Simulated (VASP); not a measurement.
# BeTe in VASP: notebook, part 2 of 2

VASP 6.6.1. Earlier steps stand in the parts before.

**4. Relaxation of cell and atoms, PBE**

Input file INCAR:

```
ALGO     = Normal         # electronic algorithm
EDIFF    = 1E-7           # SCF threshold, eV
EDIFFG   = -0.025         # ionic threshold
ENCUT    = 600            # plane-wave cutoff, eV
GGA      = PE             # functional
IBRION   = 2              # ionic algorithm
ISIF     = 3              # what is computed and relaxed
ISMEAR   = 0              # smearing method
LASPH    = True           # aspherical terms in the spheres
LCHARG   = False          # write CHGCAR
LREAL    = False          # projectors in reciprocal space
LWAVE    = False          # write WAVECAR
NELM     = 80             # most SCF steps
NSW      = 80             # ionic steps
PREC     = Accurate       # precision mode
SIGMA    = 0.1            # smearing width, eV
```

Input file KPOINTS:

```
k-points
0
Gamma
  6 6 6
```

Input file POSCAR:

```
BeTe
1.0
   -2.7666586500      0.0497015736     -2.7229416280
   -2.7953899204     -2.8147696678      0.0784328440
   -5.6884113674      2.8339683504      2.8283341217
Be Te
2 2
Direct
    0.8740930420      0.8732078791      0.3681289716
    0.3827857078      0.3747510190      0.8724338695
    1.0071036251      0.9750129405      0.0122929941
    0.4860176252      0.5270281615      0.4971441648
```

Potentials or basis: VASP PAW PBE potentials, release 64 (Be, Te).

The run is started by

```console
$ cat potpaw_PBE.64/Be/POTCAR potpaw_PBE.64/Te/POTCAR > POTCAR
$ mpirun -np 1 vasp_std > vasp.out
```

OUTCAR:

```text
EDIFF = 1E-7
   EDIFFG = -0.025
   ENCUT = 600
   GGA = PE
   IBRION = 2
   ISIF = 3
   ISMEAR = 0
   LASPH = True
   LREAL = False
   NELM = 80
   NSW = 80
   PREC = Accurate

 ion  position               nearest neighbor table
   1  0.874  0.873  0.368-   3 2.32   4 2.32   4 2.40   4 2.57
   2  0.383  0.375  0.872-   3 2.43   4 2.45   3 2.46   3 2.48
   3  0.007  0.975  0.012-   1 2.32   2 2.43   2 2.46   2 2.48
   4  0.486  0.527  0.497-   1 2.32   1 2.40   2 2.45   1 2.57

  Warning from LATTYP: Got some problem with cell dimensions!
  Tried to take original basis but could not verify dimensions!
  LATTYP: Found a triclinic cell.
 ALAT       =     3.8821748340
 B/A-ratio  =     1.0320785470
 C/A-ratio  =     1.7918335746
 COS(alpha) =     0.0011180786
 COS(beta)  =     0.3028064215
 COS(gamma) =     0.4944380417
[... 398 lines left out ...]
      2      -5.9964      2.00000
      3      -0.5387      2.00000
      4       3.7662      2.00000
      5       3.7672      2.00000
      6       4.8659      2.00000
      7       4.8676      2.00000
      8       4.8779      2.00000
      9       7.8836      0.00000
     10       8.4922      0.00000
     11       8.4953      0.00000
     12       8.4997      0.00000
[... 331 lines left out ...]
 k-point    24 :       0.5000   -0.0000    0.1667
  band No.  band energies     occupation
      1      -5.9038      2.00000
      2      -5.6712      2.00000
      3      -0.1853      2.00000
      4       0.1956      2.00000
      5       1.7853      2.00000
      6       2.5815      2.00000
      7       2.6414      2.00000
      8       3.2912      2.00000
      9       7.4426      0.00000
     10       8.2810      0.00000
     11       8.9229      0.00000
     12       9.9516      0.00000

 [... further k-points ...]

------------------------ aborting loop because EDIFF is reached ----------------------------------------

  FORCE on cell =-STRESS in cart. coord.  units (eV):
  Direction    XX          YY          ZZ          XY          YZ          ZX
  --------------------------------------------------------------------------------------
  -------------------------------------------------------------------------------------
  Total       -0.0227063     -0.0307440     -0.0299631     -0.0070683      0.0003958      0.0081149
  in kB       -0.3990385     -0.5402920     -0.5265677     -0.1242181      0.0069564      0.1426101
  external PRESSURE =      -0.4886327 kB  Pullay stress =       0.0000000 kB
[... 19 lines left out ...]
  FREE ENERGIE OF THE ION-ELECTRON SYSTEM (eV)
  ---------------------------------------------------
  free  energy   TOTEN  =       -15.2440153304 eV

  energy  without entropy=      -15.2440153304  energy(sigma->0) =      -15.24401533

 reached required accuracy - stopping structural energy minimisation
```

Run time: 6.7 min. Hardware: 1 thread of Intel Xeon 6975P-C (Granite Rapids), shared host; peak memory 0.34 GiB.

What came out:

```yaml
Free_energy: -15.2440 eV
Relaxed_volume: 22.79 Å³/atom
Relaxed_cell: a = 4.010 Å, b = 4.011 Å, c = 6.941 Å, α = 73.21°, β = 73.22°, γ = 60.01°
Space_group_after_relaxing_to_0.05_Å: F-43m (No. 216)
Energy_gained_by_relaxing: 42.6 meV/atom
Ionic_steps: 12
Pressure_after_relaxing: 0.0 GPa
Largest_force_after_relaxing: 0.012 eV/Å
Band_gap_on_the_k_mesh: 2.01 eV
```

Forces in eV/Å, atoms in the order of the input:
```
Be   0.003 -0.003 -0.002
Be  -0.003 -0.002 -0.001
Te  -0.002 -0.002  0.011
Te   0.001  0.006 -0.009
```

Step by step:
```tsv
step	energy change (eV)	largest force (eV/Å)	pressure (GPa)	volume (Å³)
1	0.0000	1.1636	2.50	88.18
2	-0.1417	0.3960	-0.86	92.60
3	-0.1422	0.3675	-1.03	92.89
4	-0.1641	0.1579	-0.19	91.40
5	-0.1663	0.0946	0.19	90.78
6	-0.1680	0.0565	0.01	91.07
7	-0.1680	0.0677	-0.04	91.15
8	-0.1686	0.0508	-0.03	91.14
9	-0.1690	0.0514	-0.02	91.12
10	-0.1695	0.0389	0.02	91.05
11	-0.1701	0.0372	0.13	90.88
12	-0.1705	0.0117	-0.05	91.17
```

Final structure:
```xyz
4
Lattice="-2.8354 -0.0001 -2.8360 -2.8363 -2.8366 0.0001 -5.6677 2.8322 2.8337" Properties=species:S:1:pos:R:3 pbc="T T T"
Be   -7.0891   -1.4222   -1.4159
Be   -7.0858    1.4174    1.4142
Te   -8.5032   -0.0021    2.8303
Te   -5.6698   -0.0054    0.0013
```

Caveat: spin-orbit coupling is left out, which moves the levels of the heavy elements.

**5. Overview**

```csv
task,cell,cutoff (eV),gap on the mesh (eV),pressure (GPa),relaxed volume (Å³/atom),largest force (eV/Å)
single point,"a = 3.997, b = 3.997, c = 3.842 Å, angles 117.9, 117.9, 61.8°, 2 atoms",520,0.52,1.5,-,1.17
relaxation of cell and atoms,"relaxed from a = 3.997, b = 3.997, c = 3.842 Å, angles 117.9, 117.9, 61.8°, 2 atoms",600,2.02,-0.1,22.80,0.01
relaxation of cell and atoms,"relaxed from a = 3.882, b = 3.968, c = 6.956 Å, angles 72.8, 72.4, 61.4°, 4 atoms",600,2.01,0.0,22.79,0.01
```

Alike in all rows: level PBE; potentials or basis VASP PAW PBE potentials, release 64 (Be, Te); no spin polarisation; k mesh 6 × 6 × 6; smearing gaussian 0.1 eV.

Caveats: spin-orbit coupling is left out, which moves the levels of the heavy elements; forces of over 1 eV/Å act on the atoms, so gaps and moduli don't describe the material at rest (some runs).

Total energies depend on the potentials used, so only differences within one code and one set of settings carry meaning.
